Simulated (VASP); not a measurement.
# Ga3O4 (a cell with a defect) in VASP: further runs, part 2 of 3

VASP 6.6.1. The steps go on from the part before.

### 3 Single point, PBE

File INCAR:

```
PREC     = Accurate       # precision mode
ENCUT    = 520            # plane-wave cutoff, eV
EDIFF    = 1E-6           # SCF threshold, eV
ISMEAR   = -1             # smearing method
SIGMA    = 0.01           # smearing width, eV
LREAL    = False          # projectors in reciprocal space
LASPH    = True           # aspherical terms in the spheres
NELM     = 120            # most SCF steps
ALGO     = Normal         # electronic algorithm
ISIF     = 2              # what is computed and relaxed
LWAVE    = False          # write WAVECAR
LCHARG   = True           # write CHGCAR
GGA      = PE             # functional
LELF     = True           # ELF
LVHAR    = True         
NBANDS   = 146            # bands
NELECT   = 248.0        
GGA_COMPAT= False
```

File KPOINTS:

```
regular mesh
0
Gamma
  1 1 1
```

File POSCAR:

```
Ga3O4
1.0
    0.0000000000      9.2496621786      0.0000000000
   -1.3977182419      0.0000000000      5.7085775531
    6.2279771498     -1.5416103631      0.0067278629
Ga O
12 16
Direct
    0.1110468610      0.7081590658      0.6833551956
    0.1960411370      0.3312312898      0.3706857492
    0.3141980910      0.1775974614      0.8580500532
    0.0240221591      0.8160466957      0.1716426796
    0.4570378948      0.6691587906      0.7212481970
    0.5811822509      0.3142279936      0.3094953448
    0.6160155193      0.1692477900      0.7773775997
    0.3332633453      0.6635640412      0.1142283366
    0.7979183670      0.7126963919      0.6985461571
    0.8799587060      0.3402497717      0.2321656762
    0.9026882862      0.2003311276      0.6739152691
    0.6998349221      0.8046246503      0.2016774880
    0.1774252661      0.8296706393      0.0290019309
    0.3091301961      0.3698711327      1.1710633766
    0.2705781106      0.4249509322      0.6916310012
    0.0562642749      0.5780778122      0.3348824835
    0.0332868584      0.1305598691      0.3254139615
    0.2875771745      0.8772740712      0.6715246256
    0.5024951030      0.7253922866      0.0371429191
    0.5159414347      0.2038444333      0.9996181450
    0.5383644610      0.3734924639      0.5892215124
    0.6022994126      0.8442416257      0.6441180296
    0.8263897811      0.7605023735      0.0137124988
    0.8125912748      0.2516179482      0.9214803427
    0.9566993877      0.4956008783      0.6917526975
    0.7346476008      0.5543026722      0.3448708233
    0.7445851149      0.1165641552      0.3719584308
    0.9524905311      0.9082168862      0.6670617885
```

Potentials or basis: VASP PAW PBE potentials, release 64 (Ga_d, O).

Launch:

```
$ cat potpaw_PBE.64/Ga_d/POTCAR potpaw_PBE.64/O/POTCAR > POTCAR
$ mpirun -np 1 vasp_gam > vasp.out
```

OUTCAR:

```text
PREC = Accurate
   ENCUT = 520
   EDIFF = 1E-6
   ISMEAR = -1
   LREAL = False
   LASPH = True
   NELM = 120
   ISIF = 2
   GGA = PE
   NELECT = 248.0

 ion  position               nearest neighbor table
   1  0.111  0.708  0.683-  28 1.88  25 1.92  18 1.94  13 2.10  16 2.12  15 2.23   2 2.87
   2  0.196  0.331  0.371-  17 1.84  14 1.89  15 1.95  16 1.96  10 2.85   1 2.87
   3  0.314  0.178  0.858-  20 1.86  18 1.87  15 1.98  14 2.08
   4  0.024  0.816  0.172-  23 1.85  13 1.87  17 1.88  16 1.91
   5  0.457  0.669  0.721-  22 1.91  19 1.92  21 1.98  18 2.00  15 2.19
   6  0.581  0.314  0.309-  21 1.89  20 1.89  27 1.93  26 1.94
   7  0.616  0.169  0.777-  24 1.84  20 1.85  22 1.90  21 1.91  11 2.90
   8  0.333  0.664  0.114-  13 1.79  19 1.81  14 1.87
   9  0.798  0.713  0.699-  28 1.91  23 1.93  25 1.95  22 1.95  26 2.18
  10  0.880  0.340  0.232-  24 1.89  17 1.95  26 1.99  16 2.03  27 2.28   2 2.85
  11  0.903  0.200  0.674-  28 1.77  25 1.78  24 1.93  27 2.08   7 2.90
  12  0.700  0.805  0.202-  23 1.85  19 1.87  27 1.89  26 1.90
  13  0.177  0.830  0.029-   8 1.79   4 1.87   1 2.10
  14  0.309  0.370  0.171-   8 1.87   2 1.89   3 2.08
  15  0.271  0.425  0.692-   2 1.95   3 1.98   5 2.19   1 2.23
  16  0.056  0.578  0.335-   4 1.91   2 1.96  10 2.03   1 2.12
  17  0.033  0.131  0.325-   2 1.84   4 1.88  10 1.95
  18  0.288  0.877  0.672-   3 1.87   1 1.94   5 2.00
  19  0.502  0.725  0.037-   8 1.81  12 1.87   5 1.92
  20  0.516  0.204  1.000-   7 1.85   3 1.86   6 1.89
  21  0.538  0.373  0.589-   6 1.89   7 1.91   5 1.98
  22  0.602  0.844  0.644-   7 1.90   5 1.91   9 1.95
  23  0.826  0.761  0.014-  12 1.85   4 1.85   9 1.93
  24  0.813  0.252  0.921-   7 1.84  10 1.89  11 1.93
  25  0.957  0.496  0.692-  11 1.78   1 1.92   9 1.95
  26  0.735  0.554  0.345-  12 1.90   6 1.94  10 1.99   9 2.18
  27  0.745  0.117  0.372-  12 1.89   6 1.93  11 2.08  10 2.28
  28  0.952  0.908  0.667-  11 1.77   1 1.88   9 1.91

  LATTYP: Found a triclinic cell.
 ALAT       =     5.8771995001
 B/A-ratio  =     1.6412011400
 C/A-ratio  =     2.7541529841
 COS(alpha) =     0.0064926566
 COS(beta)  =     0.5439765010
 COS(gamma) =     0.7621873503

  Lattice vectors:

 A1 = (   1.3977182419,   0.0000000000,  -5.7085775531)
 A2 = (   7.6256953917,  -1.5416103631,  -5.7018496902)
 A3 = (  -9.6605178158,  -6.1664414524, -11.4306108320)
[... 183 lines left out ...]
   IVDW    =     0    specifies the selected vdW correction
   LEPSILON=     F    determine dielectric tensor
   LRPA    =     F    only Hartree local field effects (RPA)
 non-spin polarized calculation
  energy-cutoff  :      520.00
  volume of cell :      328.94
 maximum number of plane-waves:      4413
 NGX is ok and might be reduce to    70
   NGX = 35   NGY = 21   NGZ = 23

 number of electron     247.9999989 magnetization

 Free energy of the ion-electron system (eV)
  ---------------------------------------------------
  ext. energy  EPLUGINS =         0.00000000
  ---------------------------------------------------
  free energy    TOTEN  =      -176.23601798 eV

  energy without entropy =     -176.23601798  energy(sigma->0) =     -176.23601798

 E-fermi :   3.5902     XC(G=0): -10.7818

 val. band max:        3.2926825974   @ k =   0.0000   0.0000   0.0000
 cond. band min:       4.1605700025   @ k =   0.0000   0.0000   0.0000
 fundamental gap:      0.8678874051
 Fermi energy:         3.5902434783

 k-point     1 :       0.0000    0.0000    0.0000
  band No.  band energies     occupation
      1     -15.5420      2.00000
      2     -15.0902      2.00000
      3     -14.9441      2.00000
      4     -14.8196      2.00000
      5     -14.5884      2.00000
      6     -14.5155      2.00000
[... 128 lines left out ...]
    135       9.5976      0.00000
    136       9.8220      0.00000
 [bands above 136 left out]

------------------------ aborting loop because EDIFF is reached ----------------------------------------

  FORCE on cell =-STRESS in cart. coord.  units (eV):
  Direction    XX          YY          ZZ          XY          YZ          ZX
  --------------------------------------------------------------------------------------
  -------------------------------------------------------------------------------------
  Total      -45.3065684    -26.8555503    -22.8113712     -2.0022695     -0.9201820     -5.1270343
  in kB     -220.6765113   -130.8064006   -111.1082565     -9.7525341     -4.4819671    -24.9724507
  external PRESSURE =    -154.1970562 kB  Pullay stress =       0.0000000 kB

 VOLUME and BASIS-vectors are now :
 -----------------------------------------------------------------------------
  energy-cutoff  :      520.00
  volume of cell :      328.94
      direct lattice vectors                 reciprocal lattice vectors
     0.000000000  9.249662179  0.000000000     0.026753887  0.108112056  0.006550563
    -1.397718242  0.000000000  5.708577553    -0.000189185  0.000000000  0.175128666
     6.227977150 -1.541610363  0.006727863     0.160523321  0.000000000  0.039303377

 POSITION                                       TOTAL-FORCE (eV/Angst)
 -----------------------------------------------------------------------------------
      3.26611     -0.02632      4.04718        -0.036622     -0.012837     -0.049973
      1.84565      1.24186      1.89335         0.180965     -0.106450      0.215676
      5.09568      1.58345      1.01960        -0.008102      0.114936     -0.119717
     -0.07162     -0.04241      4.65962        -0.183125      0.005491     -0.037521
      3.55662      3.11556      3.82480         0.044572     -0.183636      0.006143
      1.48833      4.89862      1.79588         0.081898     -0.089229      0.074163
[... 20 lines left out ...]
      2.15362      6.31375      0.66792         0.401607     -0.180200     -0.226710
      2.88501      7.78187      5.18911        -0.338520     -0.107323      0.464184
 -----------------------------------------------------------------------------------
    total drift:                                0.001530     -0.001886     -0.000998

  FREE ENERGIE OF THE ION-ELECTRON SYSTEM (eV)
  ---------------------------------------------------
  free  energy   TOTEN  =      -176.2360179837 eV

  energy  without entropy=     -176.2360179837  energy(sigma->0) =     -176.23601798
```

OSZICAR:

```text
N       E                     dE             d eps       ncg     rms          rms(c)
DAV:   1     0.581518356637E+04    0.58152E+04   -0.10552E+05   364   0.355E+03
DAV:   2     0.154863639863E+04   -0.42665E+04   -0.39325E+04   292   0.111E+03
DAV:   3     0.511884824322E+02   -0.14974E+04   -0.14095E+04   364   0.375E+02
[... 11 lines left out ...]
DAV:  15    -0.176236014285E+03   -0.70024E-04   -0.88597E-04   408   0.202E-01    0.311E-02
DAV:  16    -0.176236012406E+03    0.18796E-05   -0.11187E-04   392   0.115E-01    0.182E-02
DAV:  17    -0.176236015993E+03   -0.35869E-05   -0.88629E-05   472   0.657E-02    0.777E-03
DAV:  18    -0.176236017456E+03   -0.14636E-05   -0.23607E-05   384   0.407E-02    0.334E-03
DAV:  19    -0.176236017984E+03   -0.52757E-06   -0.70592E-06   328   0.150E-02
   1 F= -.17623602E+03 E0= -.17623602E+03  d E =-.734817E-13
```

Wall time 2.6 min (1 thread of Intel Xeon 8481C, shared host); peak memory 0.35 GiB.

What came out:

- Free energy: -176.2360 eV
- Largest force: 0.762 eV/Å

Forces on the atoms (eV/Å):
```
Ga  -0.037 -0.013 -0.050
Ga   0.181 -0.106  0.216
Ga  -0.008  0.115 -0.120
Ga  -0.183  0.005 -0.038
Ga   0.045 -0.184  0.006
Ga   0.082 -0.089  0.074
Ga   0.097 -0.034 -0.203
Ga  -0.130  0.050 -0.082
Ga  -0.051  0.064 -0.050
Ga   0.028  0.047  0.087
Ga  -0.114 -0.106 -0.010
Ga  -0.067  0.041 -0.055
O   -0.131 -0.351 -0.067
O    0.121  0.446 -0.108
O    0.018 -0.320 -0.074
O    0.186  0.460  0.122
O   -0.025 -0.231 -0.107
O   -0.014  0.340  0.213
O    0.178 -0.158 -0.089
O   -0.127 -0.038 -0.149
O   -0.489 -0.259  0.130
O    0.243  0.633  0.347
O    0.331  0.029  0.116
O   -0.331  0.182 -0.005
O    0.224 -0.205 -0.470
O   -0.090 -0.030  0.128
O    0.402 -0.180 -0.227
O   -0.339 -0.107  0.464
```

Caveat: the k points lie up to 1.10 Å⁻¹ apart, too coarse for converged energies, forces and pressures; the cell carries a net charge on a neutralising background, which shifts energy and pressure; the cell is charged against a uniform background, so pressure and absolute levels hang on convention.

(Continued in part 3 of 3.)
